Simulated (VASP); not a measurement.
# Cr2O3 (Eskolaite) with AM05 + U: from relaxation to properties

Aim: relax Cr2O3 (Eskolaite) with AM05 + U, compute its properties on that cell and hold them against experiment. The steps: first try, full relaxation (AM05 + U), second relaxation, density, ELF and potential (AM05 + U), band structure (AM05 + U), total and projected DOS (AM05 + U), zone-centre phonons (AM05 + U), electric field gradients (AM05 + U), band structure (AM05 + U), changed input and total energy, forces and stress (AM05 + U), changed input. The start is a cell from a database of measured crystal structures.

Calculated with VASP 6.6.1; AM05, DFT+U (Cr d 5 eV), spin-polarised from a ferromagnetic start; plane waves and PAW (Cr_pv, O).

Experimental background.

“Quadratic magnetoelectric effect during field cooling in sputter grown Cr2O3 films” (2021, arxiv:2109.07677) reports for Cr2O3, corundum, antiferromagnetic, by micro-Raman, 532 nm, backscattering (c-cut Verneuil single crystal; laser spot heated locally above the Neel temperature, 293 K): Raman mode (A1g, strongest peak, bulk) 552.4 cm⁻¹.

Report form: the programs' logs are mostly left out.

### Step 1. Starting point

The structure is trigonal, space group R-3c (No. 167). The conventional cell has a = 4.957 Å, b = 4.957 Å, c = 13.592 Å, α = 90.00°, β = 90.00°, γ = 120.00°. Nearest to Cr lie 6 O at 1.96 to 2.01 Å. Nearest to O lie 4 Cr at 1.96 to 2.01 Å. Farther neighbours and most contacts between anions are not listed.

Coordinates:

```
Cr O
1.0
     2.47850    1.43096    4.53077
    -2.47850    1.43096    4.53077
     0.00000   -2.86193    4.53077
Cr O
4 6
Direct
  0.34748 0.34748 0.34748
  0.15252 0.15252 0.15252
  0.65252 0.65252 0.65252
  0.84748 0.84748 0.84748
  0.55580 0.94420 0.25000
  0.25000 0.55580 0.94420
  0.94420 0.25000 0.55580
  0.44420 0.05580 0.75000
  0.75000 0.44420 0.05580
  0.05580 0.75000 0.44420
```

### Step 2. First try

This run is made with a changed input; what comes of it follows.

File INCAR:

```
SYSTEM = Cr2O3
PREC = Accurate
ENCUT = 520
EDIFF = 1E-06
NELM = 91
ISMEAR = 0
SIGMA = 0.05
LREAL = .FALSE.
ALGO = Normal
GGA = AM
NBANDS = 64
ISPIN = 2
MAGMOM = 3 3 3 3 0 0 0 0 0 0
LDAU = .TRUE.
LDAUTYPE = 2
LDAUL = 2 -1
LDAUU = 5 0
LDAUJ = 0 0
LDAUPRINT = 1
LASPH = .TRUE.
LMAXMIX = 4
LORBIT = 11
LWAVE = .FALSE.
LCHARG = .FALSE.
KPAR = 8
IBRION = 2
NSW = 30
ISIF = 3
EDIFFG = -0.01
IMIX = 1
AMIX = 1.5
BMIX = 1E-04
```

File POSCAR:

```
Cr2O3
1.0
    2.4785000000      1.4309626422      4.5307666667
   -2.4785000000      1.4309626422      4.5307666667
    0.0000000000     -2.8619252844      4.5307666667
Cr O
4 6
Direct
    0.3474800000      0.3474800000      0.3474800000
    0.1525200000      0.1525200000      0.1525200000
    0.6525200000      0.6525200000      0.6525200000
    0.8474800000      0.8474800000      0.8474800000
    0.5558000000      0.9442000000      0.2500000000
    0.2500000000      0.5558000000      0.9442000000
    0.9442000000      0.2500000000      0.5558000000
    0.4442000000      0.0558000000      0.7500000000
    0.7500000000      0.4442000000      0.0558000000
    0.0558000000      0.7500000000      0.4442000000
```

File KPOINTS:

```
Automatic mesh
0
Gamma
7 7 7
0 0 0
```

Potentials, in the order of the species: Cr_pv and O (PBE family, release 64).

On the command line:

```
$ mpirun -np 8 vasp_std
```

It took 75 s on 8 MPI ranks of Intel Xeon Platinum 8375C at 2.90GHz (Ice Lake), shared host.

The run ended with an error.

VASP's message: “internal error in RAD_INT: RHOPS /= RHOAE”. No number of this run is used.

The fault in the input: mixing far too strong (IMIX = 1, AMIX = 1.5 and BMIX = 0.0001). Lower AMIX to 0.4 or under and return to the default mixer.

### Step 3. Full relaxation (AM05 + U)

The start need not lie at this functional's minimum. ISIF = 3 frees volume, shape and positions, and EDIFFG sets the threshold on forces and stress at which the search stops.

INCAR: that of step 2 with these lines changed.

```diff
@@ -4,3 +4,3 @@
 EDIFF = 1E-06
-NELM = 91
+NELM = 100
 ISMEAR = 0
@@ -26,7 +26,4 @@
 IBRION = 2
-NSW = 30
+NSW = 60
 ISIF = 3
 EDIFFG = -0.01
-IMIX = 1
-AMIX = 1.5
-BMIX = 1E-04
```

POSCAR is that of step 2.

KPOINTS is that of step 2.

On the command line:

```
$ mpirun -np 8 vasp_std
```

The job ended after 8.3 min (8 MPI ranks; peak memory 4.4 GiB).

The magnetic state follows from one typed start and may not be the lowest. Experiment finds antiferromagnetic order in this phase (below 307 K, arxiv:2307.11956), so this ferromagnetic run describes another state. The gap is read on the k-mesh alone, so it is an upper bound where the band edges lie off the mesh. The PAW data sets were made with PBE, which is usual practice but a small mismatch for other functionals. The run keeps the 12 symmetry operations of its start, so it cannot find a distortion of lower symmetry.

The steps of the relaxation:

```
step  energy less that of the first step (eV)  largest force (eV/Å)  pressure (GPa)  volume (Å³)
   1                                   0.0000                0.4896           10.21        96.41
   2                                  -0.0190                0.3233           -9.08       105.24
   3                                  -0.1495                0.2792           -0.59       100.84
   4                                  -0.1495                0.2780           -0.39       100.75
   5                                  -0.1675                0.0940           -0.15       100.73
   6                                  -0.1716                0.0801            0.05       100.71
   7                                  -0.1739                0.0146           -0.17       100.76
   8                                  -0.1741                0.0291           -0.27       100.77
   9                                  -0.1742                0.0119            0.30       100.51
  10                                  -0.1744                0.0075            0.01       100.63
```

```
conventional cell, symmetrised  before   after  change
                         a (Å)   4.957   5.051  +1.9 %
                         b (Å)   4.957   5.051  +1.9 %
                         c (Å)  13.592  13.663  +0.5 %
              volume (Å³/atom)    9.64   10.06  +4.4 %
```

The atoms that moved most (Å, as changes of fractional coordinates times the final cell):

```
atom      dx      dy      dz  length
 Cr2   0.000   0.000  -0.029   0.029
 Cr1   0.000   0.000   0.029   0.029
 Cr4   0.000   0.000   0.029   0.029
 Cr3   0.000   0.000  -0.029   0.029
  O5  -0.026   0.000   0.000   0.026
  O8   0.026   0.000   0.000   0.026
  O6   0.013  -0.023   0.000   0.026
  O7   0.013   0.023   0.000   0.026
```

Final coordinates:

```xyz
10
Lattice="2.5256 1.4582 4.5542 -2.5256 1.4582 4.5542 0.0000 -2.9164 4.5542" Properties=species:S:1:pos:R:3 pbc="T T T"
Cr    0.0000    0.0000    4.7765
Cr    0.0000    0.0000    2.0548
Cr    0.0000    0.0000    8.8862
Cr    0.0000    0.0000   11.6078
O    -1.0071    1.4582    7.9699
O    -0.7592   -1.6013    7.9699
O     1.7664    0.1431    7.9699
O     1.0071   -1.4582    5.6928
O     0.7592    1.6013    5.6928
O    -1.7664   -0.1431    5.6928
```

Numbers from this step:

```yaml
electrons: 84
bands: 64
irreducible_k_points: 44
symmetry_operations: 12
free_energy_toten: -77.8262 eV
fermi_energy: 5.554 eV
pressure: 0.007768 GPa
moment_of_the_cell_from_the_last_line_of_the_log: 12 μB
metallic: no
valence_top_at_k: 0.4286, 0.1429, 0.1429
conduction_bottom_at_k: 0.4286, 0.4286, 0
least_direct_gap_at_k: 0.4286, 0.2857, 0
scf_cycles_over_all_ionic_steps: 89
gap_on_the_k_mesh: 2.770 eV
least_direct_gap_on_the_k_mesh: 2.857 eV
```

Spin moment in the PAW sphere by atom:

```
atom  spin moment in the PAW sphere (μB)
 Cr1                                3.04
 Cr2                                3.04
 Cr3                                3.04
 Cr4                                3.04
  O5                               -0.10
  O6                               -0.10
  O7                               -0.10
  O8                               -0.10
  O9                               -0.10
 O10                               -0.10
```

It ends with a largest force of 0.007 eV/Å and a pressure of 0.01 GPa. The volume lies +4.4 % from that of the database's start.

### Step 4. Second relaxation

A relaxation keeps the plane waves of the cell it began with, so it is repeated from the new cell, on a basis made for it.

INCAR is that of step 3.

File POSCAR:

```
Cr2O3
1.0
    2.5256403865      1.4581791570      4.5542155452
   -2.5256403865      1.4581791570      4.5542155452
    0.0000000000     -2.9163583140      4.5542155452
Cr O
4 6
Direct
    0.3496014528      0.3496014528      0.3496014528
    0.1503985472      0.1503985472      0.1503985472
    0.6503985472      0.6503985472      0.6503985472
    0.8496014528      0.8496014528      0.8496014528
    0.5506155540      0.9493844460      0.2500000000
    0.2500000000      0.5506155540      0.9493844460
    0.9493844460      0.2500000000      0.5506155540
    0.4493844460      0.0506155540      0.7500000000
    0.7500000000      0.4493844460      0.0506155540
    0.0506155540      0.7500000000      0.4493844460
```

KPOINTS is that of step 3.

On the command line:

```
$ mpirun -np 8 vasp_std
```

Run time: 87 s. Hardware: 8 MPI ranks; peak memory 4.3 GiB.

Little changed from the start: no atom moved by 0.005 Å and no cell edge by 0.1 %.

This step gave:

```
free energy (TOTEN)             : -77.8346 eV
Fermi energy                    : 5.553 eV
pressure                        : 0.1128 GPa
SCF cycles over all ionic steps : 17
```

It ends with a largest force of 0.008 eV/Å and a pressure of 0.11 GPa. The volume moved by under 0.01 %: the run met its threshold at the first step.

### Step 5. Density, ELF and potential (AM05 + U)

The relaxed cell gets a fresh self-consistent run, on a basis set for its own volume, to fix the density and to check the remaining stress.

INCAR: that of step 4 with these lines changed.

```diff
@@ -23,7 +23,5 @@
 LWAVE = .FALSE.
-LCHARG = .FALSE.
-KPAR = 8
-IBRION = 2
-NSW = 60
-ISIF = 3
-EDIFFG = -0.01
+LCHARG = .TRUE.
+ISIF = 2
+LELF = .TRUE.
+LVHAR = .TRUE.
```

POSCAR is that of step 4.

KPOINTS is that of step 4.

On the command line:

```
$ mpirun -np 8 vasp_std
```

It took 80 s on 8 MPI ranks; peak memory 1.5 GiB; 10 min of CPU time.

With spin, VASP writes an ELF for each channel.

Numbers from this step:

```
SCF cycles : 17
```

Valence electrons inside each PAW sphere by angular momentum. Sphere charges, by row:

```
atom  s (e)  p (e)  d (e)  tot (e)
 Cr1  0.292  6.344  3.971    10.61
 Cr2  0.292  6.344  3.971    10.61
 Cr3  0.292  6.344  3.971    10.61
 Cr4  0.292  6.344  3.971    10.61
  O5  1.551    3.5      0    5.051
  O6  1.551    3.5      0    5.051
  O7  1.551    3.5      0    5.051
  O8  1.551    3.5      0    5.051
  O9  1.551    3.5      0    5.051
 O10  1.551    3.5      0    5.051
```

Spin density in the ac plane of the conventional cell at fractional y = 0.000, with atoms of Cr and O within 0.2 Å of it.

Values in e/Å³, 24 rows by 14 columns, each cell a mean:
```
 0.0  0.0  0.0  0.0  0.0  0.0  0.0  0.0  0.0  0.0  0.0  0.0  0.0  0.0
 0.1  0.1  0.0  0.0  0.0  0.0  0.0  0.0 -0.1 -0.1 -0.1  0.0  0.0  0.1
 1.5  0.8  0.2  0.0  0.0  0.0  0.0  0.0  0.0 -0.1  0.0  0.0  0.1  1.0
 3.4  1.6  0.4  0.1  0.0  0.0  0.0  0.0  0.0  0.0  0.0  0.1  0.9  2.7
 1.3  0.3  0.0  0.0  0.0  0.0  0.0  0.0  0.0  0.0  0.0  0.1  0.4  1.1
 0.1  0.0  0.0 -0.1 -0.1 -0.1  0.0  0.0  0.0  0.0  0.0  0.0  0.0  0.1
 0.2  0.1  0.0  0.0 -0.1 -0.1  0.0  0.0  0.0  0.0  0.0  0.0  0.1  0.2
 2.1  0.6  0.1  0.0  0.0  0.0  0.0  0.0  0.0  0.0  0.0  0.1  0.7  1.7
 3.2  1.7  0.4  0.1  0.0  0.0  0.0  0.0  0.0  0.0  0.0  0.1  0.6  2.4
 0.9  0.4  0.1  0.0  0.0  0.0  0.0  0.0 -0.1 -0.1 -0.1  0.0  0.1  0.6
 0.1  0.0  0.0  0.0  0.0  0.0  0.0  0.0 -0.1 -0.1  0.0  0.0  0.0  0.1
 0.0  0.0  0.0  0.0  0.0  0.0  0.0  0.0  0.0  0.0  0.0  0.0  0.0  0.0
 0.0  0.0  0.0  0.0  0.0  0.0  0.0  0.0  0.0  0.0  0.0  0.0  0.0  0.0
 0.1  0.1  0.0  0.0 -0.1 -0.1 -0.1  0.0  0.0  0.0  0.0  0.0  0.1  0.1
 1.5  0.4  0.1  0.0 -0.1 -0.1  0.0  0.0  0.0  0.0  0.0  0.1  0.5  1.2
 3.4  1.6  0.4  0.1  0.0  0.0  0.0  0.0  0.0  0.0  0.0  0.2  0.8  2.6
 1.4  0.7  0.2  0.0  0.0  0.0  0.0  0.0  0.0  0.0  0.0  0.0  0.1  0.9
 0.1  0.1  0.0  0.0  0.0  0.0  0.0  0.0 -0.1 -0.1 -0.1  0.0  0.0  0.1
 0.2  0.1  0.0  0.0  0.0  0.0  0.0  0.0  0.0 -0.1 -0.1  0.0  0.0  0.2
 2.2  1.1  0.3  0.1  0.0  0.0  0.0  0.0  0.0  0.0  0.0  0.1  0.2  1.4
 3.2  1.3  0.3  0.0  0.0  0.0  0.0  0.0  0.0  0.0  0.0  0.2  1.0  2.6
 0.9  0.2  0.0  0.0 -0.1 -0.1  0.0  0.0  0.0  0.0  0.0  0.1  0.2  0.7
 0.1  0.0  0.0  0.0 -0.1 -0.1  0.0  0.0  0.0  0.0  0.0  0.0  0.0  0.1
 0.0  0.0  0.0  0.0  0.0  0.0  0.0  0.0  0.0  0.0  0.0  0.0  0.0  0.0
```
Columns run along a (5.1 Å), rows up along c (13.7 Å), edges of the conventional cell, whose origin can differ from the input's. Atoms in or near the plane, at fractional coordinates: Cr at (0.00, 0.85), Cr at (0.00, 0.65), Cr at (0.00, 0.15), Cr at (0.00, 0.35), O at (0.30, 0.75), O at (0.33, 0.42), O at (0.37, 0.08), O at (0.70, 0.25), O at (0.67, 0.58), O at (0.63, 0.92).

ELF of up spins in the ac plane of the conventional cell at fractional y = 0.000, with atoms of Cr and O within 0.2 Å of it. It is the smooth field of the valence electrons, not physical close to the nuclei.

Ten even steps from '0' (0.03) to '9' (0.80), each cell a mean:
```
00000013677410
31000038879822
44310038989513
02311013553241
32378631000133
12897982000001
32798972000012
21256410110243
03410015875221
53200049979713
11000027989721
00001112454200
00267752000000
31598896100012
42389996100244
03325641011231
43200002578513
11000016977941
31100005988942
24311111355312
02247873001241
42498897100134
11599895100001
00135531110000
```
Columns run along a (5.1 Å), rows up along c (13.7 Å), edges of the conventional cell, whose origin can differ from the input's. Atoms in or near the plane, at fractional coordinates: Cr at (0.00, 0.85), Cr at (0.00, 0.65), Cr at (0.00, 0.15), Cr at (0.00, 0.35), O at (0.30, 0.75), O at (0.33, 0.42), O at (0.37, 0.08), O at (0.70, 0.25), O at (0.67, 0.58), O at (0.63, 0.92).

Valence density in the ac plane of the conventional cell at fractional y = 0.000, with atoms of Cr and O within 0.2 Å of it. It is the smooth field of the valence electrons, not physical close to the nuclei.

Ten even steps from '_' (0 e/Å³) to '@' (11 e/Å³), each cell a mean:
```
____________________________
______________..--++::______
==::____________::--::____--
@@++____________________::%%
--..______________________--
____..--++--________________
______::==::________________
**::____________________..++
@@++____________________::##
::..__________..--++::____..
________________::--::______
____________________________
____________________________
______..====::______________
==..__..----..__________..--
@@++..__________________::%%
--..______________________::
________________..++++::____
________________..----..____
**--____________________..==
@@==____________________::##
::____..====::____________..
______..----..______________
____________________________
```
Columns run along a (5.1 Å), rows up along c (13.7 Å), edges of the conventional cell, whose origin can differ from the input's. Atoms in or near the plane, at fractional coordinates: Cr at (0.00, 0.85), Cr at (0.00, 0.65), Cr at (0.00, 0.15), Cr at (0.00, 0.35), O at (0.30, 0.75), O at (0.33, 0.42), O at (0.37, 0.08), O at (0.70, 0.25), O at (0.67, 0.58), O at (0.63, 0.92).

In this run the pressure is 0.11 GPa, small enough to go on.

[end of part 1 of 2]

[Lines on the potential files, build, host, timing and source positions are cut from VASP's logs without a mark.]

[Logs are printed without paths, hosts, clocks, repeated set-up lines and the standing remarks that a program may print on its own settings, such as how far it seeks lower states.]

[Hosts, paths, dates, database ids (printed as entryN), source tags and the programs' standing remarks are cut or masked in the printed files.]

[A measured line is paired with the nearest computed mode of its activity, which favours agreement.]

[In band tables of VASP the shares of atoms and orbitals are scaled to a sum of 1 inside the atoms' spheres.]
